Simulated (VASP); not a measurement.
# What goes wrong when LuSi2Rh2 is relaxed with a bad input

Aim: see how common mistakes in a VASP relaxation show up, on LuSi2Rh2. The starting structure is a measured crystal structure from the Crystallography Open Database. The first relaxation on each setting starts from this cell expanded by 3 % in volume.

Program: VASP 6.6.1. Level of theory: Kohn-Sham DFT with plane waves and PAW; PBEsol. Results are calculated unless marked as measured.

## (1) The starting structure

The structure is tetragonal, space group I4/mmm (No. 139). The conventional cell has a = 4.005 Å, b = 4.005 Å, c = 9.830 Å, α = 90.00°, β = 90.00°, γ = 90.00°. Lu has 10 Si at 3.14 to 3.56 Å and 8 Rh at 3.17 Å nearest. Nearest to Rh lie 4 Si at 2.29 Å and 4 Rh at 2.83 Å and 4 Lu at 3.17 Å. Nearest to Si lie 4 Rh at 2.29 Å and 5 Si at 2.71 to 3.59 Å and 5 Lu at 3.14 to 3.56 Å. Farther neighbours are not listed.

## (2) Reference relaxation

This run starts from the cell of an earlier relaxation, which isn't shown; the restart sets up the plane waves anew.

The input, INCAR:

```
SYSTEM = LuSi2Rh2
PREC = Accurate
ENCUT = 450
EDIFF = 1E-06
NELM = 100
ISMEAR = 1
SIGMA = 0.15
LREAL = .FALSE.
ALGO = Normal
GGA = PS
NBANDS = 29
LASPH = .TRUE.
LORBIT = 11
LWAVE = .FALSE.
LCHARG = .FALSE.
KPAR = 8
IBRION = 2
NSW = 50
ISIF = 3
EDIFFG = -0.006
```

The input, POSCAR:

```
LuSi2Rh2
1.0
   -3.9834251790      0.0000000000      0.0000000000
    0.0000000000      3.9834251790      0.0000000000
    1.9917125895     -1.9917125895     -4.9127101313
Lu Rh Si
1 2 2
Direct
    0.0000000000      0.0000000000      0.0000000000
    0.2500000000      0.7500000000      0.5000000000
    0.7500000000      0.2500000000      0.5000000000
    0.3798327241      0.3798327241      0.7596654482
    0.6201672759      0.6201672759      0.2403345518
```

The input, KPOINTS:

```
Automatic mesh
0
Gamma
8 8 8
0 0 0
```

PAW data sets: Lu_3, Rh_pv and Si (PBE family, release 64).

On the command line:

```console
> mpirun -np 8 vasp_std
```

Numbers of over 12 decimals in the logs are rounded to 6 here.

Output:

```text
[banner, memory and clock lines left out]
running    8 mpi-ranks, on    1 nodes
 distrk:  each k-point on    1 cores,    8 groups
 distr:  one band on    1 cores,    1 groups

 POSCAR found type information on POSCAR LuRhSi
 POSCAR found :  3 types and       5 ions
|                                                                             |
|           W    W    AA    RRRRR   N    N  II  N    N   GGGG   !!!           |
|           W    W   A  A   R    R  NN   N  II  NN   N  G    G  !!!           |
|           W    W  A    A  R    R  N N  N  II  N N  N  G       !!!           |
|           W WW W  AAAAAA  RRRRR   N  N N  II  N  N N  G  GGG   !            |
|           WW  WW  A    A  R   R   N   NN  II  N   NN  G    G                |
|           W    W  A    A  R    R  N    N  II  N    N   GGGG   !!!           |
|                                                                             |
|     For optimal performance we recommend to set                             |
|       NCORE = 2 up to number-of-cores-per-socket                            |
|     NCORE specifies how many cores store one orbital (NPAR=cpu/NCORE).      |
|     This setting can greatly improve the performance of VASP for DFT.       |
|     The default, NCORE=1 might be grossly inefficient on modern             |
|     multi-core architectures or massively parallel machines. Do your        |
|     Unfortunately you need to use the default for GW and RPA                |
|     calculations (for HF NCORE is supported but not extensively tested      |
|     yet).                                                                   |
|                                                                             |

|                                                                             |
|               ----> ADVICE to this user running VASP <----                  |
|                                                                             |
|     You enforced a specific xc type in the INCAR file but a different       |
|     [... a line on the potential file left out ...]
|     I HOPE YOU KNOW WHAT YOU ARE DOING!                                     |
|                                                                             |

 LDA part: xc-table for (Slater+PW92), standard interpolation
 POSCAR, INCAR and KPOINTS ok, starting setup
 FFT: planning ... GRIDC
 FFT: planning ... GRID_SOFT
 FFT: planning ... GRID
 WAVECAR not read
 entering main loop
       N       E                     dE             d eps       ncg     rms          rms(c)
DAV:   1     0.349602014370E+03    0.34960E+03   -0.23976E+04  5562   0.163E+03
DAV:   2    -0.240034876978E+02   -0.37361E+03   -0.36041E+03  5468   0.657E+02
DAV:   3    -0.399286699365E+02   -0.15925E+02   -0.15282E+02  5658   0.112E+02
DAV:   4    -0.402129627791E+02   -0.28429E+00   -0.28172E+00  5301   0.116E+01
DAV:   5    -0.402175759539E+02   -0.46132E-02   -0.45950E-02  4562   0.123E+00    0.299E+01
DAV:   6    -0.390125709713E+02    0.12050E+01   -0.14621E+01  4659   0.275E+01    0.135E+01
DAV:   7    -0.385700317485E+02    0.44254E+00   -0.55024E+00  5383   0.199E+01    0.110E+01
DAV:   8    -0.383927022221E+02    0.17733E+00   -0.69603E-01  4852   0.661E+00    0.243E+00
DAV:   9    -0.383920871522E+02    0.61507E-03   -0.61642E-02  5419   0.164E+00    0.662E-01
DAV:  10    -0.383899092992E+02    0.21779E-02   -0.18857E-02  4780   0.105E+00    0.182E-01
DAV:  11    -0.383898247550E+02    0.84544E-04   -0.13048E-03  4850   0.311E-01    0.569E-02
DAV:  12    -0.383898121819E+02    0.12573E-04   -0.13023E-04  5734   0.121E-01    0.155E-02
DAV:  13    -0.383898095389E+02    0.26430E-05   -0.11149E-05  4249   0.276E-02    0.480E-03
DAV:  14    -0.383898096080E+02   -0.69103E-07   -0.58129E-07  2416   0.880E-03
   1 F= -.38389810E+02 E0= -.38389824E+02  d E =-.383898E+02
 curvature:   0.00 expect dE= 0.000E+00 dE for cont linesearch  0.000E+00
 trial: gam= 0.00000 g(F)=  0.281E-07 g(S)=  0.720E-05 ort = 0.000E+00 (trialstep = 0.100E+01)
 search vector abs. value=  0.723E-05
 reached required accuracy - stopping structural energy minimisation
```

Wall time 11 s (8 MPI ranks of Intel Xeon 6975P-C (Granite Rapids), shared host); peak memory 2 GiB.

Lines that name or quote the potential files are left out of all logs, and their timing lines are given in words.

From OUTCAR (step 2):

```text
ion  position               nearest neighbor table
   1  0.000  0.000  0.000-   4 3.05   5 3.05   5 3.05   5 3.05   4 3.05   4 3.05   5 3.05   4 3.05
                             3 3.16   2 3.16   3 3.16   2 3.16   3 3.16   3 3.16   2 3.16   2 3.16
   2  0.250  0.750  0.500-   4 2.37   5 2.37   5 2.37   4 2.37   3 2.82   3 2.82   3 2.82   3 2.82
                             1 3.16   1 3.16   1 3.16   1 3.16
   3  0.750  0.250  0.500-   4 2.37   5 2.37   5 2.37   4 2.37   2 2.82   2 2.82   2 2.82   2 2.82
                             1 3.16   1 3.16   1 3.16   1 3.16
   4  0.380  0.380  0.760-   5 2.36   2 2.37   3 2.37   3 2.37   2 2.37   1 3.05   1 3.05   1 3.05
                             1 3.05
   5  0.620  0.620  0.240-   4 2.36   3 2.37   2 2.37   3 2.37   2 2.37   1 3.05   1 3.05   1 3.05
                             1 3.05

  LATTYP: Found a body centered tetragonal cell.
 ALAT       =     3.9834251790
 C/A-ratio  =     2.4665758289

 Subroutine GETGRP returns: Found 16 space group operations
 (whereof 16 operations were pure point group operations)

The static configuration has the point symmetry D_4h.

 Found     59 irreducible k-points:

   k-points           NKPTS =     59   k-points in BZ     NKDIM =     59   number of bands    NBANDS=     29

   dimension x,y,z NGX =    28 NGY =   28 NGZ =   40
   dimension x,y,z NGXF=    56 NGYF=   56 NGZF=   80

   ENCUT  =  450.0 eV  33.07 Ry    5.75 a.u.   6.89  6.89  9.79*2*pi/ulx,y,z

   NELECT =      47.0000    total number of electrons

 k-points in reciprocal lattice and weights: Automatic mesh
   0.00000000  0.00000000  0.00000000       0.002
   0.12500000  0.00000000  0.00000000       0.016
   0.25000000  0.00000000  0.00000000       0.016
   0.37500000  0.00000000  0.00000000       0.016
   0.50000000  0.00000000  0.00000000       0.008
   0.12500000  0.12500000  0.00000000       0.016
   0.25000000  0.12500000  0.00000000       0.031
   0.37500000  0.12500000  0.00000000       0.031
   0.50000000  0.12500000  0.00000000       0.031
[...]
0.12500000  0.12500000  0.37500000       0.008
   0.00000000  0.00000000  0.50000000       0.002

 average (electrostatic) potential at core
       1 -26.1704       2 -73.5870       3 -73.5870       4 -80.0241       5 -80.0241

 E-fermi :   8.9342

 k-point     1 :       0.0000    0.0000    0.0000
  band No.  band energies     occupation
    ...
     20       6.9924      2.00000
     21       7.7020      2.00000
     22       8.1752      2.00000
     23       8.1752      2.00000
     24       8.5027      2.00037
     25       9.0406      0.07395
     26      11.1166     -0.00000
     27      11.1166     -0.00000
     28      12.0056      0.00000
     29      12.3590      0.00000

 k-point     2 :       0.1250    0.0000    0.0000
  band No.  band energies     occupation
    ...
     20       7.0987      2.00000
     21       7.5363      2.00000
     22       7.7414      2.00000
     23       7.9548      2.00000
     24       8.4793      2.00016
     25       9.4149     -0.00006
     26      10.4723     -0.00000
     27      10.9679     -0.00000
     28      12.7897      0.00000
     29      12.9610      0.00000

 k-point     3 :       0.2500    0.0000    0.0000
  band No.  band energies     occupation
    ...
     20       7.0510      2.00000
     21       7.0762      2.00000
     22       7.0948      2.00000
     23       7.6895      2.00000
     24       8.7269      2.06483
     25       9.3968     -0.00012
     26      10.5322     -0.00000
     27      11.2278     -0.00000
     28      13.3244      0.00000
     29      13.7771      0.00000

  Total       -0.0177668     -0.0177668     -0.0107296      0.0000000      0.0000000      0.0000000
  in kB       -0.3651612     -0.3651612     -0.2205258      0.0000000      0.0000000      0.0000000
  external PRESSURE =      -0.3169494 kB  Pullay stress =       0.0000000 kB

  energy-cutoff  :      450.00
  volume of cell :       77.95
      direct lattice vectors                 reciprocal lattice vectors
    -3.983425179  0.000000000  0.000000000    -0.251040237  0.000000000 -0.101776817
     0.000000000  3.983425179  0.000000000     0.000000000  0.251040237 -0.101776817
     1.991712590 -1.991712590 -4.912710131     0.000000000  0.000000000 -0.203553634

 POSITION                                       TOTAL-FORCE (eV/Angst)
 -----------------------------------------------------------------------------------
      0.00000      0.00000      0.00000        -0.000000     -0.000000      0.000000
      0.00000      1.99171     -2.45636         0.000000     -0.000000      0.000000
     -1.99171      0.00000     -2.45636         0.000000      0.000000      0.000000
      0.00000     -0.00000     -3.73202        -0.000000      0.000000      0.000540
     -1.99171      1.99171     -1.18069         0.000000     -0.000000     -0.000540
 -----------------------------------------------------------------------------------
    total drift:                               -0.000000      0.000000     -0.000000

  FREE ENERGIE OF THE ION-ELECTRON SYSTEM (eV)
  ---------------------------------------------------
  free  energy   TOTEN  =       -38.3898096080 eV

  energy  without entropy=      -38.3898524125  energy(sigma->0) =      -38.38982388

 reached required accuracy - stopping structural energy minimisation

 total charge
# of ion       s       p       d       tot
------------------------------------------
    1        0.344   6.572   1.005   7.921
    2        0.400   6.361   7.284  14.046
    3        0.400   6.361   7.284  14.046
    4        0.751   0.926   0.000   1.677
    5        0.751   0.926   0.000   1.677
--------------------------------------------------
tot          2.647  21.146  15.572  39.365

[... 3 further parts left out ...]
```

CONTCAR:

```
LuSi2Rh2
   1.00000000000000
    -3.9834251790000001    0.0000000000000000    0.0000000000000000
     0.0000000000000000    3.9834251790000001    0.0000000000000000
     1.9917125895000001   -1.9917125895000001   -4.9127101312999999
  Lu              Rh              Si
     1     2     2
Direct
     0.0000000000000000    0.0000000000000000    0.0000000000000000
     0.2500000000000000    0.7500000000000000    0.5000000000000000
     0.7500000000000000    0.2500000000000000    0.5000000000000000
     0.3798327240999981    0.3798327240999981    0.7596654482000034
     0.6201672759000019    0.6201672759000019    0.2403345517999966
```

The data set Lu_3 holds the 4f electrons frozen in the core, so no f bands or f moments appear. This run has no spin polarisation. Its electron count is odd, so without a moment it is a metal by construction. The PAW data sets were made with PBE, which is usual practice but a small mismatch for other functionals. The run keeps the 16 symmetry operations of its start, so it cannot find a distortion of lower symmetry.

The reference relaxation ends at 15.591 Å³ an atom.

## (3) Relaxation with a cutoff far too low

A slip made on purpose: a cutoff far too low. Against step 2 the input has PREC = Normal and ENCUT = 140 (also changed: NELM).

Changes to INCAR since step 2:

```diff
@@ -1,6 +1,6 @@
 SYSTEM = LuSi2Rh2
-PREC = Accurate
-ENCUT = 450
+PREC = Normal
+ENCUT = 140
 EDIFF = 1E-06
-NELM = 100
+NELM = 60
 ISMEAR = 1
```

The input, POSCAR:

```
LuSi2Rh2
1.0
   -4.0446560444      0.0000000000      0.0000000000
    0.0000000000      4.0446560444      0.0000000000
    2.0223280222     -2.0223280222     -4.9636665314
Lu Rh Si
1 2 2
Direct
    0.0000000000      0.0000000000      0.0000000000
    0.2500000000      0.7500000000      0.5000000000
    0.7500000000      0.2500000000      0.5000000000
    0.3620000000      0.3620000000      0.7240000000
    0.6380000000      0.6380000000      0.2760000000
```

KPOINTS is that of step 2.

On the command line:

```console
> mpirun -np 8 vasp_std
```

Output:

```text
[banner, memory and clock lines left out]
running    8 mpi-ranks, on    1 nodes
[...]
[... a notice as in an earlier step ...]

 [... a notice as in an earlier step ...]

 LDA part: xc-table for (Slater+PW92), standard interpolation
 POSCAR, INCAR and KPOINTS ok, starting setup
[...]
entering main loop
       N       E                     dE             d eps       ncg     rms          rms(c)
DAV:   1     0.146934776624E+03    0.14693E+03   -0.14093E+04  5686   0.785E+02
DAV:   2    -0.238002454467E+02   -0.17074E+03   -0.16238E+03  5671   0.300E+02
DAV:   3    -0.294899334396E+02   -0.56897E+01   -0.55685E+01  5276   0.419E+01
DAV:   4    -0.295774968605E+02   -0.87563E-01   -0.85858E-01  4639   0.369E+00
[...]
DAV:  12    -0.178867632061E+02    0.11720E-04   -0.65453E-05  4726   0.386E-02    0.352E-02
DAV:  13    -0.178867606301E+02    0.25760E-05   -0.76646E-06  4060   0.169E-02    0.117E-02
DAV:  14    -0.178867603451E+02    0.28496E-06   -0.71856E-07  2618   0.610E-03
[...]
|     E        R   R    R   R    O     O  R   R                               |
|     E        R    R   R    R   O     O  R    R      ###     ###     ###     |
|     EEEEEEE  R     R  R     R  OOOOOOO  R     R     ###     ###     ###     |
|                                                                             |
|     Orbital orthonormalization failed in the inversion of matrix            |
|     LAPACK: Routine ZPOTRF failed! kpoint: 1 spin: 1                        |
|                                                                             |
|     Possible solutions for this issue are:                                  |
|     - Please check whether the atoms are too close to each other.           |
|     - Decreasing POTIM might help during relaxations or MDs.                |
|     - Deleting CHGCAR or WAVECAR if incompatible with the structure.        |
|     - Try calculating without symmetrizing (ISYM = 0 or ISYM = -1).         |
|     - As last resort: using a different PAW for some of the atoms.          |
|                                                                             |
|       ---->  I REFUSE TO CONTINUE WITH THIS SICK JOB ... BYE!!! <----       |
|                                                                             |

1
1
1
1
1
1
1
1
```

Wall time 8.8 s (8 MPI ranks).

VASP stopped with this message: “Orbital orthonormalization failed in the inversion of matrix LAPACK: Routine ZPOTRF failed! kpoint: 1 spin: 1”.

## (4) Relaxation with low precision and a small cutoff

A slip made on purpose: low precision and a small cutoff. Against step 2 the input has PREC = Low and ENCUT = 200 (also changed: NELM).

Changes to INCAR since step 3:

```diff
@@ -1,4 +1,4 @@
 SYSTEM = LuSi2Rh2
-PREC = Normal
-ENCUT = 140
+PREC = Low
+ENCUT = 200
 EDIFF = 1E-06
```

POSCAR is that of step 3.

KPOINTS is that of step 3.

On the command line:

```console
> mpirun -np 8 vasp_std
```

Output:

```text
[... set-up lines as in an earlier step ...]
 entering main loop
       N       E                     dE             d eps       ncg     rms          rms(c)
DAV:   1     0.205212000688E+03    0.20521E+03   -0.16735E+04  5747   0.110E+03
DAV:   2    -0.307818677864E+02   -0.23599E+03   -0.22600E+03  5788   0.482E+02
DAV:   3    -0.390144300590E+02   -0.82326E+01   -0.79783E+01  5454   0.722E+01
DAV:   4    -0.391356742978E+02   -0.12124E+00   -0.11929E+00  5255   0.591E+00
[...]
DAV:  12    -0.369569091311E+02    0.12720E-04   -0.11319E-04  5393   0.853E-02    0.221E-02
DAV:  13    -0.369569062087E+02    0.29224E-05   -0.16730E-05  4159   0.281E-02    0.311E-03
DAV:  14    -0.369569060103E+02    0.19840E-06   -0.34813E-07  2441   0.905E-03
   1 F= -.36956906E+02 E0= -.36955634E+02  d E =-.369569E+02
[...]
N       E                     dE             d eps       ncg     rms          rms(c)
DAV:   1    -0.303246538502E+03   -0.26629E+03   -0.52362E+03  5003   0.770E+02    0.371E+02
[...]
|                                                                             |
|     Orbital orthonormalization failed in the inversion of matrix            |
|     LAPACK: Routine ZPOTRF failed! kpoint: 1 spin: 1                        |
|                                                                             |
|     Possible solutions for this issue are:                                  |
|     - Please check whether the atoms are too close to each other.           |
|     - Decreasing POTIM might help during relaxations or MDs.                |
|     - Deleting CHGCAR or WAVECAR if incompatible with the structure.        |
|     - Try calculating without symmetrizing (ISYM = 0 or ISYM = -1).         |
|     - As last resort: using a different PAW for some of the atoms.          |
|                                                                             |
|       ---->  I REFUSE TO CONTINUE WITH THIS SICK JOB ... BYE!!! <----       |
|                                                                             |
 -----------------------------------------------------------------------------

Abort(1) on node <host> (rank 1 in comm 0): application called MPI_Abort(MPI_COMM_WORLD, 1) - process 1
Abort(1) on node <host> (rank 5 in comm 0): application called MPI_Abort(MPI_COMM_WORLD, 1) - process 5
```

Wall time 44 s (8 MPI ranks).

VASP stopped with this message: “Orbital orthonormalization failed in the inversion of matrix LAPACK: Routine ZPOTRF failed! kpoint: 1 spin: 1”.

(Part 1 of 2 ends here.)

[Lines on the potential files, build, host, timing and source positions are cut from VASP's logs without a mark.]

[Logs are printed without paths, hosts, clocks, repeated set-up lines and the standing remarks that a program may print on its own settings, such as how far it seeks lower states.]

[Hosts, paths, dates, database ids (printed as entryN), source tags and the programs' standing remarks are cut or masked in the printed files.]
